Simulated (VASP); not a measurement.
# AgBr (F-43m): band edges, masses and strain, part 5 of 6

Aim: the gap of AgBr, the masses at its band edges and their response to strain. The start is a computed cell from the Materials Project.

VASP 6.6.1, plane waves and PAW; the level of theory is named at each step.

So far, least gap on mesh and path (eV): step 3 (bands on a dense mesh, LDA) 0.812; step 5 (bands with spin-orbit coupling, LDA, spin-orbit coupling) 0.741; step 8 (bands on the mesh of the strain series, LDA) 0.812; step 10 (bands of the strained cell, strain hydrostatic -0.5 %, LDA) 0.796.

### 11. Strained cell, atoms relaxed, strain hydrostatic 0.5 %

Level of this step: LDA; plane waves and PAW (Ag, Br) (VASP).

The input, INCAR:

```
SYSTEM = AgBr
PREC = Accurate
ENCUT = 400
EDIFF = 1E-06
NELM = 100
ISMEAR = 0
SIGMA = 0.02
LREAL = .FALSE.
ALGO = Normal
GGA = CA
NBANDS = 15
LASPH = .TRUE.
LORBIT = 11
LWAVE = .FALSE.
LCHARG = .FALSE.
KPAR = 4
IBRION = 2
NSW = 30
ISIF = 2
EDIFFG = -0.003
```

The input, POSCAR:

```
AgBr
1.0
    0.0000000000      3.1354954800      3.1354954800
    3.1354954800      0.0000000000      3.1354954800
    3.1354954800      3.1354954800      0.0000000000
Ag Br
1 1
Direct
    0.0000000000      0.0000000000      0.0000000000
    0.7500000000      0.7500000000      0.7500000000
```

The input, KPOINTS:

```
Automatic mesh
0
Gamma
8 8 8
0 0 0
```

Potentials, in the order of the species: Ag and Br (LDA family, release 64).

The run is started by

```sh
$ mpirun -np 4 vasp_std
```

The log of the run:

```text
[... set-up lines as in an earlier step ...]
 entering main loop
       N       E                     dE             d eps       ncg     rms          rms(c)
DAV:   1     0.805621252556E+02    0.80562E+02   -0.69743E+03   910   0.825E+02
DAV:   2    -0.315191400606E+01   -0.83714E+02   -0.78311E+02  1038   0.190E+02
DAV:   3    -0.634659348243E+01   -0.31947E+01   -0.31870E+01  1052   0.392E+01
DAV:   4    -0.636848385257E+01   -0.21890E-01   -0.21889E-01  1136   0.353E+00
[...]
DAV:  10    -0.625831410739E+01   -0.92056E-05   -0.19989E-05  1094   0.529E-02    0.143E-02
DAV:  11    -0.625831718252E+01   -0.30751E-05   -0.41372E-06  1003   0.141E-02    0.356E-03
DAV:  12    -0.625831698493E+01    0.19759E-06   -0.52968E-07   666   0.824E-03
   1 F= -.62583170E+01 E0= -.62583170E+01  d E =-.625832E+01
[...]
reached required accuracy - stopping structural energy minimisation
```

Wall time 12 s (4 MPI ranks of AMD EPYC 7R43, shared host); peak memory 0.49 GiB.

Parts of OUTCAR (step 11):

```text
  Total       -1.5403577     -1.5403577     -1.5403577      0.0000000      0.0000000     -0.0000000
  in kB      -40.0298188    -40.0298188    -40.0298188      0.0000000      0.0000000     -0.0000000
  external PRESSURE =     -40.0298188 kB  Pullay stress =       0.0000000 kB

 POSITION                                       TOTAL-FORCE (eV/Angst)
 -----------------------------------------------------------------------------------
      0.00000      0.00000      0.00000         0.000000      0.000000      0.000000
      4.70324      4.70324      4.70324        -0.000000     -0.000000     -0.000000
 -----------------------------------------------------------------------------------
    total drift:                               -0.000000     -0.000000     -0.000000

  FREE ENERGIE OF THE ION-ELECTRON SYSTEM (eV)
  ---------------------------------------------------
  free  energy   TOTEN  =        -6.2583169849 eV

  energy  without entropy=       -6.2583169849  energy(sigma->0) =       -6.25831698

[... 2 parts as in an earlier step ...]

[... 2 further parts left out ...]
[key lines of the parts left out:]
E-fermi :   1.2181
```

The forces vanish from the start, and no atom moves.

### 12. Bands of the strained cell, strain hydrostatic 0.5 %

Changes to INCAR since step 11:

```diff
@@ -10,3 +10,3 @@
 GGA = CA
-NBANDS = 15
+NBANDS = 21
 LASPH = .TRUE.
@@ -16,5 +16,2 @@
 KPAR = 4
-IBRION = 2
-NSW = 30
 ISIF = 2
-EDIFFG = -0.003
```

POSCAR is that of step 11.

KPOINTS is that of step 11.

The input, KPOINTS_OPT:

```
Line mode
16
Line-mode
Reciprocal
  0.00000000   0.00000000   0.00000000 GAMMA
  0.50000000   0.00000000   0.50000000 X

  0.50000000   0.00000000   0.50000000 X
  0.50000000   0.25000000   0.75000000 W

  0.50000000   0.25000000   0.75000000 W
  0.37500000   0.37500000   0.75000000 K

  0.37500000   0.37500000   0.75000000 K
  0.00000000   0.00000000   0.00000000 GAMMA

  0.00000000   0.00000000   0.00000000 GAMMA
  0.50000000   0.50000000   0.50000000 L

  0.50000000   0.50000000   0.50000000 L
  0.62500000   0.25000000   0.62500000 U

  0.62500000   0.25000000   0.62500000 U
  0.50000000   0.25000000   0.75000000 W

  0.50000000   0.25000000   0.75000000 W
  0.50000000   0.50000000   0.50000000 L

  0.50000000   0.50000000   0.50000000 L
  0.37500000   0.37500000   0.75000000 K

  0.62500000   0.25000000   0.62500000 U
  0.50000000   0.00000000   0.50000000 X
```

The run is started by

```sh
$ mpirun -np 4 vasp_std
```

The log of the run:

```text
[... set-up lines as in an earlier step ...]
 entering main loop
       N       E                     dE             d eps       ncg     rms          rms(c)
DAV:   1     0.824636164434E+02    0.82464E+02   -0.66401E+03  1290   0.587E+02
DAV:   2    -0.295776619097E+01   -0.85421E+02   -0.78981E+02  1386   0.156E+02
DAV:   3    -0.634502001160E+01   -0.33873E+01   -0.33648E+01  1468   0.311E+01
DAV:   4    -0.636845434671E+01   -0.23434E-01   -0.23431E-01  1373   0.280E+00
[...]
DAV:  10    -0.625831354916E+01   -0.57454E-05   -0.10573E-05  1406   0.358E-02    0.151E-02
DAV:  11    -0.625831713386E+01   -0.35847E-05   -0.47502E-06  1393   0.114E-02    0.399E-03
DAV:  12    -0.625831699011E+01    0.14375E-06   -0.20327E-07   860   0.373E-03
   1 F= -.62583170E+01 E0= -.62583170E+01  d E =-.298894E-27
 Start KPOINTS_OPT (optional k-point list driver)
k-point batch [1-29\160]
       N       E                     dE             ncg
DAV:   1     0.120920798844E+04   -0.97963E+04     1258
DAV:   2    -0.131691996523E+04   -0.25261E+04     1391
DAV:   3    -0.141688273482E+04   -0.99963E+02     1464
DAV:   4    -0.141761931121E+04   -0.73658E+00     1416
DAV:   5    -0.141762939805E+04   -0.10087E-01     1487
DAV:   6    -0.141762961815E+04   -0.22011E-03     1400
DAV:   7    -0.141762962382E+04   -0.56685E-05     1495
DAV:   8    -0.141762962394E+04   -0.12237E-06     1043
[...]
k-point batch [146-160\160]
       N       E                     dE             ncg
DAV:   1     0.765387630535E+04   -0.74600E+04      638
DAV:   2     0.636413262951E+04   -0.12897E+04      720
DAV:   3     0.631443243380E+04   -0.49700E+02      750
DAV:   4     0.631406280586E+04   -0.36963E+00      735
DAV:   5     0.631405756310E+04   -0.52428E-02      755
DAV:   6     0.631405744438E+04   -0.11872E-03      740
DAV:   7     0.631405744131E+04   -0.30681E-05      776
DAV:   8     0.631405744124E+04   -0.67805E-07      520
```

It took 57 s on 4 MPI ranks; peak memory 0.56 GiB.

Parts of OUTCAR (step 12):

```text
  Total       -1.5403968     -1.5403968     -1.5403968      0.0000000      0.0000000      0.0000000
  in kB      -40.0308362    -40.0308362    -40.0308362      0.0000000      0.0000000      0.0000000
  external PRESSURE =     -40.0308362 kB  Pullay stress =       0.0000000 kB

 POSITION                                       TOTAL-FORCE (eV/Angst)
 -----------------------------------------------------------------------------------
      0.00000      0.00000      0.00000        -0.000000     -0.000000     -0.000000
      4.70324      4.70324      4.70324         0.000000      0.000000      0.000000
 -----------------------------------------------------------------------------------
    total drift:                               -0.000000     -0.000000     -0.000000

  FREE ENERGIE OF THE ION-ELECTRON SYSTEM (eV)
  ---------------------------------------------------
  free  energy   TOTEN  =        -6.2583169901 eV

  energy  without entropy=       -6.2583169901  energy(sigma->0) =       -6.25831699

[... 2 parts as in an earlier step ...]

[... 1 further part left out ...]
[key lines of the parts left out:]
E-fermi :   1.2189
```

The run ends at a pressure of -4.00 GPa.

### 13. Strained cell, atoms relaxed, strain along x -0.5 %

Changes to INCAR since step 12:

```diff
@@ -10,3 +10,3 @@
 GGA = CA
-NBANDS = 21
+NBANDS = 15
 LASPH = .TRUE.
@@ -16,2 +16,5 @@
 KPAR = 4
+IBRION = 2
+NSW = 30
 ISIF = 2
+EDIFFG = -0.003
```

The input, POSCAR:

```
AgBr
1.0
    0.0000000000      3.1198960000      3.1198960000
    3.1042965200      0.0000000000      3.1198960000
    3.1042965200      3.1198960000      0.0000000000
Ag Br
1 1
Direct
    0.0000000000      0.0000000000      0.0000000000
    0.7500000000      0.7500000000      0.7500000000
```

KPOINTS is that of step 12.

The run is started by

```sh
$ mpirun -np 4 vasp_std
```

The log of the run:

```text
[... set-up lines as in an earlier step ...]
 entering main loop
       N       E                     dE             d eps       ncg     rms          rms(c)
DAV:   1     0.807829422806E+02    0.80783E+02   -0.69883E+03  1850   0.822E+02
DAV:   2    -0.316088274645E+01   -0.83944E+02   -0.78955E+02  2127   0.194E+02
DAV:   3    -0.637391237084E+01   -0.32130E+01   -0.32044E+01  2092   0.394E+01
DAV:   4    -0.639562152394E+01   -0.21709E-01   -0.21708E-01  2281   0.356E+00
[...]
DAV:  10    -0.628567197102E+01   -0.79917E-05   -0.16959E-05  2281   0.496E-02    0.142E-02
DAV:  11    -0.628567493995E+01   -0.29689E-05   -0.41311E-06  2071   0.141E-02    0.381E-03
DAV:  12    -0.628567470766E+01    0.23229E-06   -0.50069E-07  1417   0.819E-03
   1 F= -.62856747E+01 E0= -.62856747E+01  d E =-.628567E+01
[...]
reached required accuracy - stopping structural energy minimisation
```

It took 30 s on 4 MPI ranks; peak memory 0.53 GiB.

From OUTCAR (step 13):

```text
  Total       -1.3148650     -1.3310777     -1.3310777      0.0000000      0.0000000      0.0000000
  in kB      -34.8592716    -35.2890994    -35.2890994      0.0000000      0.0000000      0.0000000
  external PRESSURE =     -35.1458234 kB  Pullay stress =       0.0000000 kB

 POSITION                                       TOTAL-FORCE (eV/Angst)
 -----------------------------------------------------------------------------------
      0.00000      0.00000      0.00000         0.000000      0.000000      0.000000
      4.65644      4.67984      4.67984        -0.000000     -0.000000     -0.000000
 -----------------------------------------------------------------------------------
    total drift:                                0.000000     -0.000000     -0.000000

  FREE ENERGIE OF THE ION-ELECTRON SYSTEM (eV)
  ---------------------------------------------------
  free  energy   TOTEN  =        -6.2856747077 eV

  energy  without entropy=       -6.2856747077  energy(sigma->0) =       -6.28567471

[... 1 part as in an earlier step ...]

[... 3 further parts left out ...]
[key lines of the parts left out:]
E-fermi :   1.4103
```

The run keeps the 8 symmetry operations of its start, so it cannot find a distortion of lower symmetry.

The forces vanish from the start, and no atom moves.

### 14. Bands of the strained cell, strain along x -0.5 %

Changes to INCAR since step 13:

```diff
@@ -10,3 +10,3 @@
 GGA = CA
-NBANDS = 15
+NBANDS = 21
 LASPH = .TRUE.
@@ -16,5 +16,2 @@
 KPAR = 4
-IBRION = 2
-NSW = 30
 ISIF = 2
-EDIFFG = -0.003
```

POSCAR is that of step 13.

KPOINTS is that of step 13.

The input, KPOINTS_OPT:

```
Line mode
16
Line-mode
Reciprocal
  0.00000000   0.00000000   0.00000000 GAMMA
  0.50000000   0.00000000   0.50000000 X

  0.50000000   0.00000000   0.50000000 X
  0.75251888   0.25251888   0.50000000 Y

  0.75251888   0.25251888   0.50000000 Y
  0.75251888   0.37625944   0.37625944 S

  0.75251888   0.37625944   0.37625944 S
  0.00000000   0.00000000   0.00000000 GAMMA

  0.00000000   0.00000000   0.00000000 GAMMA
  0.00000000  -0.50000000  -0.50000000 Z

  0.00000000  -0.50000000  -0.50000000 Z
  0.24748112  -0.37625944  -0.37625944 S1

  0.24748112  -0.37625944  -0.37625944 S1
  0.50000000   0.00000000   0.00000000 N

  0.50000000   0.00000000   0.00000000 N
  0.50000000  -0.25000000   0.25000000 P

  0.50000000  -0.25000000   0.25000000 P
  0.24748112  -0.50000000  -0.25251888 Y1

  0.24748112  -0.50000000  -0.25251888 Y1
  0.00000000  -0.50000000  -0.50000000 Z

  0.50000000   0.00000000   0.50000000 X
  0.50000000  -0.25000000   0.25000000 P
```

The run is started by

```sh
$ mpirun -np 4 vasp_std
```

The log of the run:

```text
[... set-up lines as in an earlier step ...]
 entering main loop
       N       E                     dE             d eps       ncg     rms          rms(c)
DAV:   1     0.857974139246E+02    0.85797E+02   -0.65811E+03  2534   0.589E+02
DAV:   2    -0.273520482686E+01   -0.88533E+02   -0.82012E+02  2864   0.158E+02
DAV:   3    -0.637012101046E+01   -0.36349E+01   -0.36119E+01  2997   0.321E+01
DAV:   4    -0.639554525009E+01   -0.25424E-01   -0.25422E-01  2794   0.293E+00
[...]
DAV:  10    -0.628567148789E+01   -0.50558E-05   -0.92433E-06  2911   0.337E-02    0.146E-02
DAV:  11    -0.628567486240E+01   -0.33745E-05   -0.44382E-06  2844   0.110E-02    0.414E-03
DAV:  12    -0.628567471859E+01    0.14381E-06   -0.17106E-07  1745   0.355E-03
   1 F= -.62856747E+01 E0= -.62856747E+01  d E =-.126549E-39
 Start KPOINTS_OPT (optional k-point list driver)
k-point batch [1-59\176]
       N       E                     dE             ncg
DAV:   1     0.256181068711E+04   -0.22876E+05     2566
DAV:   2    -0.259190956725E+04   -0.51537E+04     2866
DAV:   3    -0.279854363006E+04   -0.20663E+03     2974
DAV:   4    -0.280009670801E+04   -0.15531E+01     2859
DAV:   5    -0.280011781565E+04   -0.21108E-01     3059
DAV:   6    -0.280011828340E+04   -0.46775E-03     2939
DAV:   7    -0.280011829552E+04   -0.12122E-04     2958
DAV:   8    -0.280011829584E+04   -0.32220E-06     2071
[...]
k-point batch [119-176\176]
       N       E                     dE             ncg
DAV:   1     0.287667316828E+04   -0.27581E+05     2516
DAV:   2    -0.215180987431E+04   -0.50285E+04     2795
DAV:   3    -0.234444861781E+04   -0.19264E+03     2954
DAV:   4    -0.234589628787E+04   -0.14477E+01     2776
DAV:   5    -0.234591604908E+04   -0.19761E-01     2956
DAV:   6    -0.234591649507E+04   -0.44599E-03     2832
DAV:   7    -0.234591650675E+04   -0.11684E-04     2948
DAV:   8    -0.234591650706E+04   -0.30955E-06     2175
```

Wall time 1.8 min (4 MPI ranks); peak memory 0.69 GiB.

From OUTCAR (step 14):

```text
  Total       -1.3149712     -1.3311943     -1.3311943      0.0000000      0.0000000      0.0000000
  in kB      -34.8620879    -35.2921903    -35.2921903      0.0000000      0.0000000      0.0000000
  external PRESSURE =     -35.1488228 kB  Pullay stress =       0.0000000 kB

 POSITION                                       TOTAL-FORCE (eV/Angst)
 -----------------------------------------------------------------------------------
      0.00000      0.00000      0.00000        -0.000000     -0.000000     -0.000000
      4.65644      4.67984      4.67984         0.000000      0.000000      0.000000
 -----------------------------------------------------------------------------------
    total drift:                                0.000000     -0.000000     -0.000000

  FREE ENERGIE OF THE ION-ELECTRON SYSTEM (eV)
  ---------------------------------------------------
  free  energy   TOTEN  =        -6.2856747186 eV

  energy  without entropy=       -6.2856747186  energy(sigma->0) =       -6.28567472

[... 1 part as in an earlier step ...]

[... 2 further parts left out ...]
[key lines of the parts left out:]
E-fermi :   1.4541
```

The run ends at a pressure of -3.51 GPa.

### 15. Strained cell, atoms relaxed, strain along x 0.5 %

Changes to INCAR since step 14:

```diff
@@ -10,3 +10,3 @@
 GGA = CA
-NBANDS = 21
+NBANDS = 15
 LASPH = .TRUE.
@@ -16,2 +16,5 @@
 KPAR = 4
+IBRION = 2
+NSW = 30
 ISIF = 2
+EDIFFG = -0.003
```

The input, POSCAR:

```
AgBr
1.0
    0.0000000000      3.1198960000      3.1198960000
    3.1354954800      0.0000000000      3.1198960000
    3.1354954800      3.1198960000      0.0000000000
Ag Br
1 1
Direct
    0.0000000000      0.0000000000      0.0000000000
    0.7500000000      0.7500000000      0.7500000000
```

KPOINTS is that of step 14.

The run is started by

```sh
$ mpirun -np 4 vasp_std
```

The log of the run:

```text
[... set-up lines as in an earlier step ...]
 entering main loop
       N       E                     dE             d eps       ncg     rms          rms(c)
DAV:   1     0.811445736653E+02    0.81145E+02   -0.69428E+03  1858   0.823E+02
DAV:   2    -0.314783540683E+01   -0.84292E+02   -0.79532E+02  2134   0.192E+02
DAV:   3    -0.636007435104E+01   -0.32122E+01   -0.32039E+01  2169   0.396E+01
DAV:   4    -0.638250346682E+01   -0.22429E-01   -0.22428E-01  2288   0.357E+00
[...]
DAV:  10    -0.627250712085E+01   -0.85860E-05   -0.18327E-05  2281   0.510E-02    0.142E-02
DAV:  11    -0.627251014455E+01   -0.30237E-05   -0.41252E-06  2106   0.141E-02    0.368E-03
DAV:  12    -0.627250992869E+01    0.21586E-06   -0.51287E-07  1431   0.815E-03
   1 F= -.62725099E+01 E0= -.62725099E+01  d E =-.627251E+01
[...]
reached required accuracy - stopping structural energy minimisation
```

Wall time 28 s (4 MPI ranks); peak memory 0.56 GiB; 1.7 min of CPU time.

Parts of OUTCAR (step 15):

```text
  Total       -1.4466547     -1.4293853     -1.4293853     -0.0000000      0.0000000      0.0000000
  in kB      -37.9716134    -37.5183292    -37.5183292     -0.0000000      0.0000000      0.0000000
  external PRESSURE =     -37.6694239 kB  Pullay stress =       0.0000000 kB

 POSITION                                       TOTAL-FORCE (eV/Angst)
 -----------------------------------------------------------------------------------
      0.00000      0.00000      0.00000        -0.000000     -0.000000     -0.000000
      4.70324      4.67984      4.67984         0.000000      0.000000      0.000000
 -----------------------------------------------------------------------------------
    total drift:                               -0.000000     -0.000000     -0.000000

  FREE ENERGIE OF THE ION-ELECTRON SYSTEM (eV)
  ---------------------------------------------------
  free  energy   TOTEN  =        -6.2725099287 eV

  energy  without entropy=       -6.2725099287  energy(sigma->0) =       -6.27250993

[... 2 parts as in an earlier step ...]

[... 2 further parts left out ...]
[key lines of the parts left out:]
E-fermi :   1.3220
```

The forces vanish from the start, and no atom moves.

(Continued in part 6 of 6.)

[Lines on the potential files, build, host, timing and source positions are cut from VASP's logs without a mark.]

[Logs are printed without paths, hosts, clocks, repeated set-up lines and the standing remarks that a program may print on its own settings, such as how far it seeks lower states.]

[Hosts, paths, dates, database ids (printed as entryN), source tags and the programs' standing remarks are cut or masked in the printed files.]

[In band tables of VASP the shares of atoms and orbitals are scaled to a sum of 1 inside the atoms' spheres.]

[Gaps and slopes under strain along one axis are those of the sampled path and mesh points; where strain splits equal valleys, another of them can be the edge.]
